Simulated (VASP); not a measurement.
# YIn (R3m) in VASP: a series of runs, part 2 of 2

VASP 6.6.1. The steps go on from the part before.

### 4 Single point, PBE

Contents of INCAR:

```
SYSTEM = YIn
  PREC = Accurate
  ENCUT = 520
  EDIFF = 1E-7
  ISMEAR = 0
  SIGMA = 0.15
  LREAL = .FALSE.
  LASPH = .TRUE.
  NELM = 100
  ALGO = Fast
  ISIF = 2
  LWAVE = .FALSE.
  LCHARG = .FALSE.
  GGA = PE
  NBANDS = 19
```

Contents of KPOINTS:

```
Automatic mesh
0
G
  12 12 12
  0 0 0
```

Contents of POSCAR:

```
YIn
1.0
    3.8100000000      0.0000000000      0.0000000000
    0.0000000000      3.8100000000      0.0000000000
    0.0000000000      0.0000000000      3.8100000000
Y In
1 1
Direct
    0.5000000000      0.5000000000      0.5000000000
   -0.0284129069     -0.0284129069     -0.0284129069
```

Potentials or basis: VASP PAW PBE potentials, release 64 (Y_sv, In_d).

The run is started by

```console
> cat potpaw_PBE.64/Y_sv/POTCAR potpaw_PBE.64/In_d/POTCAR > POTCAR
> mpirun -np 1 vasp_std > vasp.out
```

OUTCAR:

```text
SYSTEM = YIn
   PREC = Accurate
   ENCUT = 520
   EDIFF = 1E-7
   ISMEAR = 0
   LREAL = .FALSE.
   LASPH = .TRUE.
   NELM = 100
   ISIF = 2
   GGA = PE

 ion  position               nearest neighbor table
   1  0.500  0.500  0.500-   2 3.11   2 3.24   2 3.24   2 3.24   2 3.37   2 3.37   2 3.37   2 3.49

   2  0.972  0.972  0.972-   1 3.11   1 3.24   1 3.24   1 3.24   1 3.37   1 3.37   1 3.37   1 3.49

  LATTYP: Found a simple cubic cell.
 ALAT       =     3.8100000000

  Lattice vectors:

 A1 = (   3.8100000000,   0.0000000000,   0.0000000000)
[... 717 lines left out ...]

  FORCE on cell =-STRESS in cart. coord.  units (eV):
  Direction    XX          YY          ZZ          XY          YZ          ZX
  --------------------------------------------------------------------------------------
  -------------------------------------------------------------------------------------
  Total       -0.4738874     -0.4738874     -0.4738874      0.1129561      0.1129561      0.1129561
  in kB      -13.7281107    -13.7281107    -13.7281107      3.2722427      3.2722427      3.2722427
  external PRESSURE =     -13.7281107 kB  Pullay stress =       0.0000000 kB

 VOLUME and BASIS-vectors are now :
 -----------------------------------------------------------------------------
  energy-cutoff  :      520.00
  volume of cell :       55.31
      direct lattice vectors                 reciprocal lattice vectors
     3.810000000  0.000000000  0.000000000     0.262467192  0.000000000  0.000000000
     0.000000000  3.810000000  0.000000000     0.000000000  0.262467192  0.000000000
     0.000000000  0.000000000  3.810000000     0.000000000  0.000000000  0.262467192

 POSITION                                       TOTAL-FORCE (eV/Angst)
 -----------------------------------------------------------------------------------
      1.90500      1.90500      1.90500        -0.291596     -0.291596     -0.291596
      3.70175      3.70175      3.70175         0.291596      0.291596      0.291596
 -----------------------------------------------------------------------------------
    total drift:                                0.000350      0.000350      0.000353

  FREE ENERGIE OF THE ION-ELECTRON SYSTEM (eV)
  ---------------------------------------------------
  free  energy   TOTEN  =        -9.9515799799 eV

  energy  without entropy=       -9.9382573359  energy(sigma->0) =       -9.94491866
```

OSZICAR:

```text
N       E                     dE             d eps       ncg     rms          rms(c)
DAV:   1     0.167543974725E+03    0.16754E+03   -0.11632E+04  7188   0.149E+03
DAV:   2     0.261325391457E+01   -0.16493E+03   -0.16081E+03  7316   0.359E+02
DAV:   3    -0.993861226551E+01   -0.12552E+02   -0.12415E+02 12229   0.885E+01
[... 24 lines left out ...]
RMM:  28    -0.995157940775E+01   -0.25220E-06   -0.22295E-06  7593   0.347E-03    0.250E-03
RMM:  29    -0.995157962211E+01   -0.21437E-06   -0.17985E-06  7001   0.322E-03    0.857E-04
RMM:  30    -0.995157976198E+01   -0.13986E-06   -0.13781E-06  6492   0.263E-03    0.695E-04
RMM:  31    -0.995157989214E+01   -0.13016E-06   -0.11261E-06  5580   0.209E-03    0.236E-04
RMM:  32    -0.995157997989E+01   -0.87753E-07   -0.88763E-07  6162   0.190E-03
   1 F= -.99515800E+01 E0= -.99449187E+01  d E =-.133226E-01
```

stdout:

```text
POSCAR found type information on POSCAR Y In
 POSCAR found :  2 types and       2 ions
 scaLAPACK will be used
 LDA part: xc-table for (Slater+PW92), standard interpolation
 POSCAR, INCAR and KPOINTS ok, starting setup
 FFT: planning ... GRIDC
[... 43 lines left out ...]
 num prob  num prob  num prob  num prob WARNING in EDDRMM: call to ZHEGV failed, returncode =   6  3     16
 num prob  num prob  num prob WARNING in EDDRMM: call to ZHEGV failed, returncode =   6  3     16
 num prob  num prob  num prob WARNING in EDDRMM: call to ZHEGV failed, returncode =   6  3     17
 num prob  num prob  num prob WARNING in EDDRMM: call to ZHEGV failed, returncode =   6  3     17
 num prob WARNING in EDDRMM: call to ZHEGV failed, returncode =   8  4     18
 num prob  num prob  num prob  num prob RMM:  32    -0.995157997989E+01   -0.87753E-07   -0.88763E-07  6162   0.190E-03
```

Wall time 4.1 min (1 thread of Intel Xeon Platinum 8488C (Sapphire Rapids), shared host); peak memory 0.34 GiB.

What came out:

```
Free energy            : -9.9516 eV
Pressure               : -1.4 GPa
Largest force          : 0.505 eV/Å
Band gap on the k mesh : none (metal or under the smearing width)
```

Forces on the atoms (eV/Å):
```
Y   -0.292 -0.292 -0.292
In   0.292  0.292  0.292
```

Stress tensor (GPa, compression positive):
```
-1.37  0.33  0.33
 0.33 -1.37  0.33
 0.33  0.33 -1.37
```

Levels at points of the mesh, in eV from the Fermi level:
```
           k point  band 8  band 9  band 10  band 11  band 12  band 13  band 14  band 15  band 16  band 17
(0.00, 0.00, 0.00)  -14.32  -14.32    -7.87    -0.34    -0.34     2.73     2.88     2.88     3.34     3.34
(0.50, 0.00, 0.00)  -14.32  -14.29    -5.66    -3.98     0.14     0.63     0.66     3.35     4.32     6.25
(0.50, 0.50, 0.00)  -14.34  -14.22    -5.12    -1.50    -1.46    -0.38     2.01     2.06     4.38     4.41
(0.50, 0.50, 0.50)  -14.22  -14.22    -2.90    -2.36    -2.36    -2.07     3.46     3.51     3.51     4.53
```

### 5 Overview

| cell | further INCAR settings | gap on the mesh (eV) | pressure (GPa) | largest force (eV/Å) |
| --- | --- | --- | --- | --- |
| all In atoms moved -0.150 Å, as atom 2 towards its neighbour atom 1 (Y) at 3.300 Å | ALGO = Fast; EDIFF = 1e-06; NBANDS = 19 | none | -1.5 | 0.39 |
| all In atoms moved +0.263 Å, as atom 2 towards its neighbour atom 1 (Y) at 3.300 Å | ALGO = Fast; EDIFF = 1e-06; NBANDS = 19 | none | -1.0 | 0.75 |
| all In atoms moved +0.188 Å, as atom 2 towards its neighbour atom 1 (Y) at 3.300 Å | ALGO = Fast; EDIFF = 1e-07; NBANDS = 19 | none | -1.4 | 0.51 |

Alike in all rows: task single point; level PBE; potentials or basis VASP PAW PBE potentials, release 64 (Y_sv, In_d); no spin polarisation; k mesh 12 × 12 × 12; cutoff (eV) 520; smearing gaussian 0.15 eV.

Absolute energies hang on the potentials; compare differences alone.
